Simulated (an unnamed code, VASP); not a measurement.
# Cross-check of Ga3Te3Cl (Pnma) between VASP and the unnamed code, part 2 of 3

Aim: how closely do two programs agree when they are given the same cell, functional and k mesh? Of the first pair: The structure shown is the start of the unnamed-code relaxation below; VASP solves that cell, so the two are compared at the walk's first step.

VASP 6.6.1 and the unnamed code.

So far: The structure; the unnamed code: relaxation, PBEsol.

### 3. VASP: single point, PBEsol, start cell, pair 1

Level of this step: PBEsol; plane waves and PAW (Ga_d, Te, Cl) (VASP).

The same cell, functional, mesh and smearing now go to VASP, with its own data sets.

Lines of VASP's logs that name or quote its potential files are left out.

INCAR reads:

```
SYSTEM = Ga3Te3Cl
PREC = Accurate
ENCUT = 400
EDIFF = 1E-06
NELM = 120
ISMEAR = -1
SIGMA = 0.01
LREAL = .FALSE.
ALGO = Normal
GGA = PS
NBANDS = 148
LORBIT = 11
LWAVE = .FALSE.
LCHARG = .FALSE.
ISIF = 2
LASPH = .TRUE.
GGA_COMPAT = .FALSE.
EFERMI = MIDGAP
KPAR = 4
```

POSCAR reads:

```
Ga3Te3Cl
1.0
   10.9632120000      0.0000000000      0.0000000000
    0.0000000000      4.1148100000      0.0000000000
    0.0000000000      0.0000000000     19.2080310000
Ga Te Cl
12 12 4
Direct
    0.6771280853      0.2499998785      0.9944821648
    0.3228718235      0.7499998785      0.0055178092
    0.8228718235      0.7499998785      0.4944821648
    0.1771280853      0.2499998785      0.5055178092
    0.5598134470      0.2499998785      0.1018718811
    0.4401864618      0.7499998785      0.8981280929
    0.9401864618      0.7499998785      0.6018718811
    0.0598134470      0.2499998785      0.3981280929
    0.6529510694      0.2499998785      0.6369514398
    0.3470488393      0.7499998785      0.3630485343
    0.8470488394      0.7499998785      0.1369514398
    0.1529510694      0.2499998785      0.8630485342
    0.7367064278      0.2499998785      0.1979295275
    0.2632934810      0.7499998785      0.8020704465
    0.7632934810      0.7499998785      0.6979295275
    0.2367064278      0.2499998785      0.3020704465
    0.6652924800      0.2499998785      0.4994069668
    0.3347074288      0.7499998785      0.5005930072
    0.8347074288      0.7499998785      0.9994069668
    0.1652924800      0.2499998785      0.0005930072
    0.5859125501      0.2499998785      0.8666911773
    0.4140873587      0.7499998785      0.1333087968
    0.9140873587      0.7499998785      0.3666911772
    0.0859125501      0.2499998785      0.6333087968
    0.9605964931      0.2499998785      0.8320067268
    0.0394034157      0.7499998785      0.1679932472
    0.5394034157      0.7499998785      0.3320067268
    0.4605964931      0.2499998785      0.6679932472
```

KPOINTS reads:

```
Automatic mesh
0
Gamma
3 7 2
0 0 0
```

PAW data sets: Ga_d, Te and Cl (PBE family, release 64).

Launch:

```sh
mpirun -np 4 vasp_std
```

Numbers of over 12 decimals in the logs are rounded to 6 here.

The log of the run:

```text
[banner, memory and clock lines left out]
running    4 mpi-ranks, on    1 nodes
 distrk:  each k-point on    1 cores,    4 groups
 distr:  one band on    1 cores,    1 groups

 POSCAR found type information on POSCAR GaTeCl
 POSCAR found :  3 types and      28 ions
|                                                                             |
|               ----> ADVICE to this user running VASP <----                  |
|                                                                             |
|     You have a (more or less) 'large supercell' and for larger cells it     |
|     might be more efficient to use real-space projection operators.         |
|     Therefore, try LREAL= Auto in the INCAR file.                           |
|     Mind: For very accurate calculation, you might also keep the            |
|     reciprocal projection scheme (i.e. LREAL=.FALSE.).                      |
|                                                                             |

|                                                                             |
|               ----> ADVICE to this user running VASP <----                  |
|                                                                             |
|     You enforced a specific xc type in the INCAR file but a different       |
|     [... a line on the potential file left out ...]
|     I HOPE YOU KNOW WHAT YOU ARE DOING!                                     |
|                                                                             |

 LDA part: xc-table for (Slater+PW92), standard interpolation
 POSCAR, INCAR and KPOINTS ok, starting setup
 FFT: planning ... GRIDC
 FFT: planning ... GRID_SOFT
 FFT: planning ... GRID
 WAVECAR not read
 entering main loop
       N       E                     dE             d eps       ncg     rms          rms(c)
DAV:   1     0.265754036893E+04    0.26575E+04   -0.88957E+04  4736   0.178E+03
DAV:   2     0.431953613027E+03   -0.22256E+04   -0.21771E+04  5424   0.503E+02
DAV:   3    -0.402726568173E+02   -0.47223E+03   -0.43978E+03  5648   0.183E+02
DAV:   4    -0.103148159300E+03   -0.62876E+02   -0.61929E+02  6392   0.629E+01
DAV:   5    -0.105753462415E+03   -0.26053E+01   -0.25794E+01  6760   0.137E+01    0.210E+01
DAV:   6    -0.104168434577E+03    0.15850E+01   -0.30194E+00  7144   0.126E+01    0.127E+01
DAV:   7    -0.103946955693E+03    0.22148E+00   -0.44244E+00  5976   0.936E+00    0.198E+00
DAV:   8    -0.103919421028E+03    0.27535E-01   -0.13480E+00  5744   0.642E+00    0.256E+00
DAV:   9    -0.103932512532E+03   -0.13092E-01   -0.19875E-01  5896   0.136E+00    0.234E+00
DAV:  10    -0.103947108361E+03   -0.14596E-01   -0.19671E-02  6384   0.147E+00    0.197E+00
DAV:  11    -0.103955348145E+03   -0.82398E-02   -0.27330E-02  5712   0.884E-01    0.232E+00
DAV:  12    -0.103928033459E+03    0.27315E-01   -0.34705E-02  6960   0.854E-01    0.167E+00
DAV:  13    -0.103928358841E+03   -0.32538E-03   -0.16458E-02  5904   0.276E-01    0.169E+00
DAV:  14    -0.103925505873E+03    0.28530E-02   -0.18797E-03  7456   0.229E-01    0.137E+00
[...]
DAV:  22    -0.103919301829E+03    0.32542E-04   -0.83604E-05  5480   0.615E-02    0.102E-01
DAV:  23    -0.103919276931E+03    0.24898E-04   -0.37245E-05  5992   0.725E-02    0.961E-02
DAV:  24    -0.103919255367E+03    0.21564E-04   -0.33081E-05  5728   0.488E-02    0.853E-02
DAV:  25    -0.103919247192E+03    0.81759E-05   -0.12163E-05  5880   0.155E-02    0.582E-02
DAV:  26    -0.103919244833E+03    0.23584E-05   -0.20285E-06  3008   0.700E-03    0.543E-02
DAV:  27    -0.103919242103E+03    0.27307E-05   -0.13187E-06  2848   0.103E-02    0.431E-02
DAV:  28    -0.103919235804E+03    0.62986E-05   -0.11890E-05  5528   0.971E-03    0.165E-02
DAV:  29    -0.103919235054E+03    0.74955E-06   -0.30429E-06  3472   0.857E-03
   1 F= -.10391924E+03 E0= -.10391924E+03  d E =0.000000E+00
```

Hardware: 4 MPI ranks of Intel Xeon 6975P-C (Granite Rapids), shared host.

OUTCAR, selected parts (step 3):

```text
ion  position               nearest neighbor table
   1  0.677  0.250  0.994-   5 2.43  21 2.65  19 2.69  19 2.69
   2  0.323  0.750  0.006-   6 2.43  22 2.65  20 2.69  20 2.69
   3  0.823  0.750  0.494-   7 2.43  23 2.65  17 2.69  17 2.69
   4  0.177  0.250  0.506-   8 2.43  24 2.65  18 2.69  18 2.69
   5  0.560  0.250  0.102-   1 2.43  22 2.67  22 2.67  13 2.68
   6  0.440  0.750  0.898-   2 2.43  21 2.67  21 2.67  14 2.68
   7  0.940  0.750  0.602-   3 2.43  24 2.67  24 2.67  15 2.68
   8  0.060  0.250  0.398-   4 2.43  23 2.67  23 2.67  16 2.68
   9  0.653  0.250  0.637-  28 2.19  17 2.65  15 2.66  15 2.66
  10  0.347  0.750  0.363-  27 2.19  18 2.65  16 2.66  16 2.66
  11  0.847  0.750  0.137-  26 2.19  19 2.65  13 2.66  13 2.66
  12  0.153  0.250  0.863-  25 2.19  20 2.65  14 2.66  14 2.66
  13  0.737  0.250  0.198-  11 2.66  11 2.66   5 2.68
  14  0.263  0.750  0.802-  12 2.66  12 2.66   6 2.68
  15  0.763  0.750  0.698-   9 2.66   9 2.66   7 2.68
  16  0.237  0.250  0.302-  10 2.66  10 2.66   8 2.68
  17  0.665  0.250  0.499-   9 2.65   3 2.69   3 2.69
  18  0.335  0.750  0.501-  10 2.65   4 2.69   4 2.69
  19  0.835  0.750  0.999-  11 2.65   1 2.69   1 2.69
  20  0.165  0.250  0.001-  12 2.65   2 2.69   2 2.69
  21  0.586  0.250  0.867-   1 2.65   6 2.67   6 2.67
  22  0.414  0.750  0.133-   2 2.65   5 2.67   5 2.67
  23  0.914  0.750  0.367-   3 2.65   8 2.67   8 2.67
  24  0.086  0.250  0.633-   4 2.65   7 2.67   7 2.67
  25  0.961  0.250  0.832-  12 2.19
  26  0.039  0.750  0.168-  11 2.19
  27  0.539  0.750  0.332-  10 2.19
  28  0.461  0.250  0.668-   9 2.19

  LATTYP: Found a simple orthorhombic cell.
 ALAT       =     4.1148100000
 B/A-ratio  =     2.6643300663
 C/A-ratio  =     4.6680237970

 Subroutine GETGRP returns: Found  8 space group operations
 (whereof  2 operations were pure point group operations)

The static configuration has the point symmetry S_2 .
 The point group associated with its full space group is D_2h.

 Found     16 irreducible k-points:

   k-points           NKPTS =     16   k-points in BZ     NKDIM =     16   number of bands    NBANDS=    148

   dimension x,y,z NGX =    72 NGY =   28 NGZ =  126
   dimension x,y,z NGXF=   144 NGYF=   56 NGZF=  252

   ENCUT  =  400.0 eV  29.40 Ry    5.42 a.u.  17.88  6.71 31.32*2*pi/ulx,y,z

   NELECT =     256.0000    total number of electrons

 k-points in reciprocal lattice and weights: Automatic mesh
   0.00000000  0.00000000  0.00000000       0.024
   0.33333333  0.00000000  0.00000000       0.048
   0.00000000  0.14285714  0.00000000       0.048
   0.33333333  0.14285714  0.00000000       0.095
   0.00000000  0.28571429  0.00000000       0.048
   0.33333333  0.28571429  0.00000000       0.095
   0.00000000  0.42857143  0.00000000       0.048
   0.33333333  0.42857143  0.00000000       0.095
   0.00000000  0.00000000  0.50000000       0.024
[...]
0.00000000  0.42857143  0.50000000       0.048
   0.33333333  0.42857143  0.50000000       0.095

 average (electrostatic) potential at core
       1 -66.6993       2 -66.6993       3 -66.6993       4 -66.6993       5 -66.7222
       6 -66.7222       7 -66.7222       8 -66.7222       9 -66.9846      10 -66.9846
      11 -66.9846      12 -66.9846      13 -90.6993      14 -90.6993      15 -90.6993
      16 -90.6993      17 -90.6784      18 -90.6784      19 -90.6784      20 -90.6784
      21 -90.7493      22 -90.7492      23 -90.7493      24 -90.7493      25 -92.1413
      26 -92.1413      27 -92.1413      28 -92.1413

 E-fermi :   3.6536

 k-point     1 :       0.0000    0.0000    0.0000
  band No.  band energies     occupation
    ...
    124       2.4862      2.00000
    125       2.5271      2.00000
    126       2.6558      2.00000
    127       2.7996      2.00000
    128       2.8108      2.00000
    129       4.2827      0.00000
    130       4.5328      0.00000
    131       4.6819      0.00000
    132       4.7958      0.00000
    133       4.8621      0.00000
    ...

 k-point     2 :       0.3333    0.0000    0.0000
  band No.  band energies     occupation
    ...
    124       2.2800      2.00000
    125       2.3481      2.00000
    126       2.4559      2.00000
    127       2.9865      2.00000
    128       3.0245      2.00000
    129       4.5435      0.00000
    130       4.6726      0.00000
    131       4.7011      0.00000
    132       4.7596      0.00000
    133       4.8726      0.00000
    ...

 k-point     3 :       0.0000    0.1429    0.0000
  band No.  band energies     occupation
    ...
    124       2.0671      2.00000
    125       2.6323      2.00000
    126       2.6816      2.00000
    127       2.7481      2.00000
    128       2.9432      2.00000
    129       5.1298      0.00000
    130       5.1598      0.00000
    131       5.2834      0.00000
    132       5.3509      0.00000
    133       5.4133      0.00000
    ...

  Total       -3.8632978     -4.9114560     -3.1983336      0.0000000      0.0000000      0.0000000
  in kB       -7.1432908     -9.0813497     -5.9137627      0.0000000      0.0000000      0.0000000
  external PRESSURE =      -7.3794677 kB  Pullay stress =       0.0000000 kB

  energy-cutoff  :      400.00
  volume of cell :      866.50
      direct lattice vectors                 reciprocal lattice vectors
    10.963212000  0.000000000  0.000000000     0.091214144  0.000000000  0.000000000
     0.000000000  4.114810000  0.000000000     0.000000000  0.243024587  0.000000000
     0.000000000  0.000000000 19.208031000     0.000000000  0.000000000  0.052061557

 POSITION                                       TOTAL-FORCE (eV/Angst)
 -----------------------------------------------------------------------------------
      7.42350      1.02870     19.10204        -0.011089      0.000000      0.017770
      3.53971      3.08611      0.10599         0.011089      0.000000     -0.017770
      9.02132      3.08611      9.49803         0.011089      0.000000      0.017770
      1.94189      1.02870      9.71000        -0.011089      0.000000     -0.017770
      6.13735      1.02870      1.95676         0.015169      0.000000     -0.023241
      4.82586      3.08611     17.25127        -0.015169      0.000000      0.023241
     10.30746      3.08611     11.56077        -0.015169      0.000000     -0.023241
      0.65575      1.02870      7.64726         0.015169      0.000000      0.023241
      7.15844      1.02870     12.23458         0.032461      0.000000     -0.027459
      3.80477      3.08611      6.97345        -0.032461      0.000000      0.027459
      9.28638      3.08611      2.63057        -0.032461      0.000000     -0.027459
      1.67683      1.02870     16.57746         0.032461      0.000000      0.027459
      8.07667      1.02870      3.80184        -0.022633      0.000000      0.007764
      2.88654      3.08611     15.40619         0.022633      0.000000     -0.007764
      8.36815      3.08611     13.40585         0.022633      0.000000      0.007764
      2.59506      1.02870      5.80218        -0.022633      0.000000     -0.007764
      7.29374      1.02870      9.59262        -0.013881      0.000000     -0.005403
      3.66947      3.08611      9.61541         0.013881      0.000000      0.005403
      9.15107      3.08611     19.19664         0.013881      0.000000     -0.005403
      1.81214      1.02870      0.01139        -0.013881      0.000000      0.005403
      6.42348      1.02870     16.64743         0.011620      0.000000     -0.050747
      4.53973      3.08611      2.56060        -0.011620      0.000000      0.050747
     10.02133      3.08611      7.04342        -0.011620      0.000000     -0.050747
      0.94188      1.02870     12.16462         0.011620      0.000000      0.050747
     10.53122      1.02870     15.98121         0.006056      0.000000      0.003237
      0.43199      3.08611      3.22682        -0.006056      0.000000     -0.003237
      5.91359      3.08611      6.37720        -0.006056      0.000000      0.003237
      5.04962      1.02870     12.83084         0.006056      0.000000     -0.003237
 -----------------------------------------------------------------------------------
    total drift:                                0.000632      0.000503      0.003768

  FREE ENERGIE OF THE ION-ELECTRON SYSTEM (eV)
  ---------------------------------------------------
  free  energy   TOTEN  =      -103.9192350543 eV

  energy  without entropy=     -103.9192350543  energy(sigma->0) =     -103.91923505

 total charge
# of ion       s       p       d       tot
------------------------------------------
    1        0.925   0.722   9.971  11.618
    2        0.925   0.722   9.971  11.618
    3        0.925   0.722   9.971  11.618
    4        0.925   0.722   9.971  11.618
    5        0.925   0.724   9.971  11.619
    6        0.925   0.724   9.971  11.619
    7        0.925   0.724   9.971  11.619
    8        0.925   0.724   9.971  11.619
    9        0.863   0.726  10.019  11.608
   10        0.863   0.726  10.019  11.608
   11        0.863   0.726  10.019  11.608
   12        0.863   0.726  10.019  11.608
   13        1.386   1.983   0.029   3.397
   14        1.386   1.983   0.029   3.397
   15        1.386   1.983   0.029   3.397
   16        1.386   1.983   0.029   3.397
   17        1.384   1.980   0.028   3.393
   18        1.384   1.980   0.028   3.393
   19        1.384   1.980   0.028   3.393
   20        1.384   1.980   0.028   3.393
   21        1.383   1.983   0.029   3.396
   22        1.383   1.983   0.029   3.396
   23        1.383   1.983   0.029   3.396
   24        1.383   1.983   0.029   3.396
   25        1.593   3.484   0.000   5.077
   26        1.593   3.484   0.000   5.077
   27        1.593   3.484   0.000   5.077
   28        1.593   3.484   0.000   5.077
--------------------------------------------------
tot         33.835  46.406 120.189 200.430

[... 3 further parts left out ...]
```

The run ends at a pressure of -0.74 GPa, with forces up to 0.052 eV/Å.

### 4. Side by side

Known differences besides the potentials themselves: the data sets hold 376 valence electrons in the unnamed code (on its default PAW (the set named soft_2) files) and 256 in VASP; the cutoff is 420 eV in the unnamed code and 400 eV in VASP; the unnamed code makes its cores anew for this functional, VASP keeps those of its PBE data sets. Total energies have different zeros and are not compared.

The largest component of a force difference here is 40 meV/Å.

### 5. The unnamed code: relaxation, PBEsol

This run makes the geometry at which the two programs are then compared. The cell compared in this pair holds 817.82 Å³, against 866.50 Å³ for the pair before.

The structure compared here is the end of the unnamed-code relaxation.

This is the run of step 2 again, met here at its other cell.

[end of part 2 of 3]

[Lines on the potential files, build, host, timing and source positions are cut from VASP's logs without a mark.]

[Logs are printed without paths, hosts, clocks, repeated set-up lines and the standing remarks that a program may print on its own settings, such as how far it seeks lower states.]

[Hosts, paths, dates, database ids (printed as entryN), source tags and the programs' standing remarks are cut or masked in the printed files.]

[VASP runs that did not converge can be left out without a line of their own.]
